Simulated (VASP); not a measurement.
# Tl2Pd (I4/mcm) in VASP: single point with r2SCAN

Aim: the single point of Tl2Pd with r2SCAN.

Program: VASP 6.6.1. These are calculated values, not measurements. Logs are shortened: lines on timing, memory, paths and dates and some standing lists are left out, and cuts for length are marked.

## (1) The cell of the first run

Symmetry: I4/mcm, No. 140, tetragonal system. The conventional cell has a = 6.813 Å, b = 6.813 Å, c = 5.832 Å, α = 90.00°, β = 90.00°, γ = 90.00°. Tl (site symmetry m2m) has 4 Pd at 2.93 Å and 11 Tl at 3.21 to 3.69 Å within 3.9 Å. Pd (site symmetry 422) has 2 Pd at 2.92 Å and 8 Tl at 2.93 Å within 3.8 Å.

## (2) Single point, r2SCAN

File POSCAR:

```
Tl2Pd
1.0
   -3.4065753300      3.4065753300      2.9158229000
    3.4065753300     -3.4065753300      2.9158229000
    3.4065753300      3.4065753300     -2.9158229000
Tl Pd
4 2
Direct
    0.6664486205      0.1664486205      0.8328972411
    0.1664486205      0.3335513795      0.5000000000
    0.3335513795      0.8335513795      0.1671027589
    0.8335513795      0.6664486205      0.5000000000
    0.2500000000      0.2500000000      0.0000000000
    0.7500000000      0.7500000000      0.0000000000
```

File INCAR.step1:

```
SYSTEM = Tl2Pd
PREC     = Accurate       ! precision mode
ENCUT    = 520            ! plane-wave cutoff, eV
ISMEAR   = -1             ! smearing method
SIGMA    = 0.1            ! smearing width, eV
LREAL    = .FALSE.        ! projectors in reciprocal space
LASPH    = .TRUE.         ! aspherical terms in the spheres
NELM     = 60             ! most SCF steps
NBANDS   = 45             ! bands
GGA      = PE             ! functional
ALGO     = Normal         ! electronic algorithm
EDIFF    = 1E-4           ! SCF threshold, eV
LWAVE    = .TRUE.         ! write WAVECAR
LCHARG   = .FALSE.        ! write CHGCAR
```

File INCAR.step2:

```
SYSTEM = Tl2Pd
PREC     = Accurate       ! precision mode
ENCUT    = 520            ! plane-wave cutoff, eV
EDIFF    = 1E-6           ! SCF threshold, eV
ISMEAR   = -1             ! smearing method
SIGMA    = 0.1            ! smearing width, eV
LREAL    = .FALSE.        ! projectors in reciprocal space
LASPH    = .TRUE.         ! aspherical terms in the spheres
NELM     = 60             ! most SCF steps
ALGO     = Normal         ! electronic algorithm
ISIF     = 2              ! what is computed and relaxed
LWAVE    = .FALSE.        ! write WAVECAR
LCHARG   = .FALSE.        ! write CHGCAR
METAGGA  = R2SCAN         ! meta-GGA
LMIXTAU  = .TRUE.       
NBANDS   = 45             ! bands
ISTART   = 1
```

File KPOINTS:

```
Automatic mesh
0
G
  8 8 8
  0 0 0
```

Potentials or basis: VASP PAW PBE potentials, release 64 (Tl_d, Pd).

Command:

```sh
$ cat potpaw_PBE.64/Tl_d/POTCAR potpaw_PBE.64/Pd/POTCAR > POTCAR
$ cp INCAR.step1 INCAR
$ mpirun -np 1 vasp_std > vasp.out
$ cp INCAR.step2 INCAR
$ mpirun -np 1 vasp_std > vasp.out
```

OUTCAR:

```text
SYSTEM = Tl2Pd
   PREC = Accurate
   ENCUT = 520
   EDIFF = 1E-6
   ISMEAR = -1
   LREAL = .FALSE.
   LASPH = .TRUE.
   NELM = 60
   ISIF = 2
   METAGGA = R2SCAN
   ISTART = 1

 ion  position               nearest neighbor table
   1  0.666  0.166  0.833-   5 2.93   6 2.93   5 2.93   6 2.93   3 3.21   3 3.33   3 3.33   2 3.59
                             4 3.59   4 3.59   2 3.59   2 3.69   4 3.69   4 3.69   2 3.69
   2  0.166  0.334  0.500-   6 2.93   5 2.93   5 2.93   6 2.93   4 3.21   4 3.33   4 3.33   3 3.59
                             1 3.59   3 3.59   1 3.59   1 3.69   3 3.69   3 3.69   1 3.69
   3  0.334  0.834  0.167-   5 2.93   6 2.93   5 2.93   6 2.93   1 3.21   1 3.33   1 3.33   4 3.59
                             2 3.59   4 3.59   2 3.59   4 3.69   2 3.69   4 3.69   2 3.69
   4  0.834  0.666  0.500-   5 2.93   6 2.93   6 2.93   5 2.93   2 3.21   2 3.33   2 3.33   3 3.59
                             1 3.59   3 3.59   1 3.59   1 3.69   3 3.69   1 3.69   3 3.69
   5  0.250  0.250  0.000-   6 2.92   6 2.92   1 2.93   3 2.93   2 2.93   2 2.93   4 2.93   4 2.93
                             1 2.93   3 2.93
   6  0.750  0.750  0.000-   5 2.92   5 2.92   1 2.93   3 2.93   2 2.93   4 2.93   2 2.93   4 2.93
                             3 2.93   1 2.93

  LATTYP: Found a body centered tetragonal cell.
 ALAT       =     6.8131506600
 C/A-ratio  =     0.8559396513

  Lattice vectors:

 A1 = (  -3.4065753300,   3.4065753300,   2.9158229000)
 A2 = (   3.4065753300,  -3.4065753300,   2.9158229000)
 A3 = (   3.4065753300,   3.4065753300,  -2.9158229000)

Analysis of symmetry for initial positions (statically):
=====================================================================
 Subroutine PRICEL returns:
 Original cell was already a primitive cell.

 Routine SETGRP: Setting up the symmetry group for a
 body centered tetragonal supercell.

 Subroutine GETGRP returns: Found 16 space group operations
 (whereof  8 operations were pure point group operations)
 out of a pool of 16 trial point group operations.

The static configuration has the point symmetry C_4h.
 The point group associated with its full space group is D_4h.

Analysis of symmetry for dynamics (positions and initial velocities):
=====================================================================
 Subroutine PRICEL returns:
 Original cell was already a primitive cell.

 Routine SETGRP: Setting up the symmetry group for a
 body centered tetragonal supercell.

 Subroutine GETGRP returns: Found 16 space group operations
 (whereof  8 operations were pure point group operations)
 out of a pool of 16 trial point group operations.

The dynamic configuration has the point symmetry C_4h.
 The point group associated with its full space group is D_4h.

 Subroutine INISYM returns: Found 16 space group operations
 (whereof  8 operations are pure point group operations),
 and found     1 'primitive' translations

----------------------------------------------------------------------------------------

                                     Primitive cell

  volume of cell :     135.3496

  direct lattice vectors                    reciprocal lattice vectors
    -3.406575330  3.406575330  2.915822900     0.000000000  0.146774972  0.171478179
     3.406575330 -3.406575330  2.915822900     0.146774972  0.000000000  0.171478179
     3.406575330  3.406575330 -2.915822900     0.146774972  0.146774972  0.000000000

  length of vectors
     5.631299507  5.631299507  5.631299507     0.225715879  0.225715879  0.207571157

  position of ions in fractional coordinates (direct lattice)
     0.666448620  0.166448620  0.832897241
     0.166448620  0.333551380  0.500000000
     0.333551380  0.833551380  0.167102759
     0.833551380  0.666448620  0.500000000
     0.250000000  0.250000000  0.000000000
     0.750000000  0.750000000  0.000000000

  ion indices of the primitive-cell ions
   primitive index   ion index
                 1           1
                 2           2
                 3           3
                 4           4
                 5           5
                 6           6

----------------------------------------------------------------------------------------

 KPOINTS: Automatic mesh

Automatic generation of k-mesh.
 Grid dimensions read from file:
 generate k-points for:    8    8    8

 Generating k-lattice:

  Cartesian coordinates                     Fractional coordinates (reciprocal lattice)
     0.000000000  0.018346872  0.021434772     0.125000000 -0.000000000  0.000000000
     0.018346872  0.000000000  0.021434772    -0.000000000  0.125000000  0.000000000
     0.018346872  0.018346872  0.000000000     0.000000000  0.000000000  0.125000000

  Length of vectors
     0.028214485  0.028214485  0.025946395

  Shift w.r.t. Gamma in fractional coordinates (k-lattice)
     0.000000000  0.000000000  0.000000000

 Subroutine IBZKPT returns following result:
 ===========================================

 Found     59 irreducible k-points:

 Following reciprocal coordinates:
            Coordinates               Weight
  0.000000  0.000000  0.000000      1.000000
  0.125000  0.000000  0.000000      8.000000
  0.250000  0.000000  0.000000      8.000000
  0.375000  0.000000 -0.000000      8.000000
  0.500000  0.000000  0.000000      4.000000
  0.125000  0.125000  0.000000      8.000000
[... 16 lines left out ...]
  0.250000  0.125000  0.125000     16.000000
  0.375000  0.125000  0.125000      8.000000
 [... further k-points ...]
   k-points           NKPTS =     59   k-points in BZ     NKDIM =     59   number of bands    NBANDS=     45
   number of dos      NEDOS =    301   number of ions     NIONS =      6
   total plane-waves  NPLWV =  74088
   dimension x,y,z NGX =    42 NGY =   42 NGZ =   42
   dimension x,y,z NGXF=    84 NGYF=   84 NGZF=   84
   ions per type =               4   2
   NGX,Y,Z   is equivalent  to a cutoff of  12.40, 12.40, 12.40 a.u.
   NGXF,Y,Z  is equivalent  to a cutoff of  24.80, 24.80, 24.80 a.u.
 SYSTEM =  Tl2Pd
   PREC   = accura    normal or accurate (medium, high low for compatibility)
   ISTART =      1    job   : 0-new  1-cont  2-samecut
   ICHARG =      0    charge: 1-file 2-atom 10-const
   ISPIN  =      1    spin polarized calculation?
   LNONCOLLINEAR =      F non collinear calculations
   LSORBIT =      F    spin-orbit coupling
   LASPH  =      T    aspherical Exc in radial PAW
   ENCUT  =  520.0 eV  38.22 Ry    6.18 a.u.  10.47 10.47 10.47*2*pi/ulx,y,z
   NELM   =     60;   NELMIN=  2; NELMDL=  0     # of ELM steps
   EDIFF  = 0.1E-05   stopping-criterion for ELM
   LREAL  =      F    real-space projection
   EDIFFG = 0.1E-04   stopping-criterion for IOM
   NSW    =      0    number of steps for IOM
   IBRION =     -1    ionic relax: 0-MD 1-quasi-New 2-CG
   NFREE  =      0    steps in history (QN), initial steepest desc. (CG)
   ISIF   =      2    stress and relaxation
   ISYM   =      2    0-nonsym 1-usesym 2-fastsym
   POTIM  = 0.5000    time-step for ionic-motion
   TEBEG  =    0.0;   TEEND  =   0.0 temperature during run
   PSTRESS=    0.0 pullay stress
   NELECT =      72.0000    total number of electrons
   NUPDOWN=      -1.0000    fix difference up-down
   EMIN   =  10.00;   EMAX   =-10.00  energy-range for DOS
   EFERMI =   0.00;   METHOD = LEGACY
   ISMEAR =    -1;   SIGMA  =   0.10  broadening in eV -4-tet -1-fermi 0-gaus
   EFERMI_NEDOS =   21; number of points for ismear=-14 and -15
   IALGO  =     38    algorithm
   IMIX   =      4    mixing-type and parameters
     AMIX     =   0.40;   BMIX     =  1.00
     AMIX_MAG =   1.60;   BMIX_MAG =  1.00
  volume/ion in A,a.u.               =      22.56       152.23
  Fermi-wavevector in a.u.,A,eV,Ry     =   1.326478  2.506679 23.940037  1.759543
  Thomas-Fermi vector in A             =   2.455862
   LORBIT       =      0    0 simple, 1 ext, 2 COOP (PROOUT), +10 PAW based schemes
   METAGGA = R2SCAN    functional components
   LHFCALC =     F    Hartree Fock is set to
   AEXX    =    0.0000 exact exchange contribution
   IVDW    =     0    specifies the selected vdW correction
   LEPSILON=     F    determine dielectric tensor
   LRPA    =     F    only Hartree local field effects (RPA)
 non-spin polarized calculation
  energy-cutoff  :      520.00
  volume of cell :      135.35
 maximum number of plane-waves:      3675
 NGX is ok and might be reduce to    42
   NGX = 21   NGY = 21   NGZ = 21

 number of electron      71.9999992 magnetization

 Free energy of the ion-electron system (eV)
  ---------------------------------------------------
  ext. energy  EPLUGINS =         0.00000000
  ---------------------------------------------------
  free energy    TOTEN  =      -259.63779621 eV

  energy without entropy =     -259.56778910  energy(sigma->0) =     -259.60279265

 E-fermi :   7.9207     XC(G=0): -11.9002

 val. band max:        7.9104568088   @ k =  -0.3750   0.5000   0.1250
 cond. band min:       7.9217146271   @ k =  -0.1250   0.5000   0.1250
 fundamental gap:      0.0112578182
 Fermi energy:         7.9206564775

 k-point     1 :       0.0000    0.0000    0.0000
  band No.  band energies     occupation
      1      -4.4938      2.00000
      2      -4.3940      2.00000
      3      -4.3625      2.00000
      4      -4.3625      2.00000
      5      -4.3288      2.00000
      6      -4.3189      2.00000
[... 37 lines left out ...]
     44      14.6817      0.00000
     45      14.7644      0.00000

 k-point     2 :       0.1250    0.0000    0.0000
  band No.  band energies     occupation
      1      -4.4673      2.00000
      2      -4.4377      2.00000
      3      -4.3974      2.00000
      4      -4.3754      2.00000
      5      -4.3393      2.00000
      6      -4.3000      2.00000
[... 37 lines left out ...]
     44      13.3921      0.00000
     45      14.8556      0.00000

 k-point     3 :       0.2500    0.0000    0.0000
  band No.  band energies     occupation
      1      -4.4792      2.00000
      2      -4.4688      2.00000
      3      -4.4219      2.00000
      4      -4.3753      2.00000
      5      -4.3276      2.00000
      6      -4.3007      2.00000
[... 37 lines left out ...]
     44      14.3019      0.00000
     45      14.3780      0.00000

 k-point     4 :       0.3750    0.0000   -0.0000
  band No.  band energies     occupation
      1      -4.5004      2.00000
      2      -4.4787      2.00000
      3      -4.4515      2.00000
      4      -4.3820      2.00000
      5      -4.2979      2.00000
      6      -4.2841      2.00000
[... 901 lines left out ...]
     44      13.4121      0.00000
     45      14.6726      0.00000

 k-point    23 :       0.2500    0.1250    0.1250
  band No.  band energies     occupation
      1      -4.5030      2.00000
      2      -4.4816      2.00000
      3      -4.4348      2.00000
      4      -4.3868      2.00000
      5      -4.3354      2.00000
      6      -4.2894      2.00000
[... 37 lines left out ...]
     44      13.9652      0.00000
     45      14.1569      0.00000

 k-point    24 :       0.3750    0.1250    0.1250
  band No.  band energies     occupation
      1      -4.4782      2.00000
      2      -4.4782      2.00000
      3      -4.4434      2.00000
      4      -4.4434      2.00000
      5      -4.3240      2.00000
      6      -4.3240      2.00000
[... 37 lines left out ...]
     44      13.6354      0.00000
     45      13.9292      0.00000

 [... further k-points ...]

------------------------ aborting loop because EDIFF is reached ----------------------------------------

  FORCE on cell =-STRESS in cart. coord.  units (eV):
  Direction    XX          YY          ZZ          XY          YZ          ZX
  --------------------------------------------------------------------------------------
  -------------------------------------------------------------------------------------
  Total        0.0177006      0.0177006      0.0738152      0.0000000      0.0000000      0.0000000
  in kB        0.2095273      0.2095273      0.8737747      0.0000000      0.0000000      0.0000000
  external PRESSURE =       0.4309431 kB  Pullay stress =       0.0000000 kB

 VOLUME and BASIS-vectors are now :
 -----------------------------------------------------------------------------
  energy-cutoff  :      520.00
  volume of cell :      135.35
      direct lattice vectors                 reciprocal lattice vectors
    -3.406575330  3.406575330  2.915822900     0.000000000  0.146774972  0.171478179
     3.406575330 -3.406575330  2.915822900     0.146774972  0.000000000  0.171478179
     3.406575330  3.406575330 -2.915822900     0.146774972  0.146774972  0.000000000

 POSITION                                       TOTAL-FORCE (eV/Angst)
 -----------------------------------------------------------------------------------
      1.13404      4.54061     -0.00000        -0.007869     -0.007869      0.000000
      2.27254      1.13404      0.00000         0.007869     -0.007869     -0.000000
      2.27254     -1.13404      2.91582         0.007869      0.007869      0.000000
      1.13404      2.27254      2.91582        -0.007869      0.007869     -0.000000
      0.00000      0.00000      1.45791         0.000000      0.000000     -0.000000
      0.00000      0.00000      4.37373         0.000000     -0.000000     -0.000000
 -----------------------------------------------------------------------------------
    total drift:                               -0.000000     -0.000000      0.000000

  FREE ENERGIE OF THE ION-ELECTRON SYSTEM (eV)
  ---------------------------------------------------
  free  energy   TOTEN  =      -259.6377962067 eV

  energy  without entropy=     -259.5677891005  energy(sigma->0) =     -259.60279265
```

Run time: 21 min. Hardware: 1 thread of Intel Xeon 8259CL, shared host; peak memory 0.48 GiB.

What came out:

```yaml
Free_energy: -259.6378 eV
Pressure: 0.0 GPa
Largest_force: 0.011 eV/Å
Band_gap_on_the_k_mesh: zero (bands 36 and 37 overlap by 1.71 eV)
```

Forces in eV/Å, atoms in the order of the input:
```
Tl  -0.008 -0.008  0.000
Tl   0.008 -0.008  0.000
Tl   0.008  0.008  0.000
Tl  -0.008  0.008  0.000
Pd   0.000  0.000  0.000
Pd   0.000  0.000  0.000
```

Caveat: the PAW data sets were made with another functional, which shifts forces and pressure a little; spin-orbit coupling is left out, which moves the levels of the heavy elements.
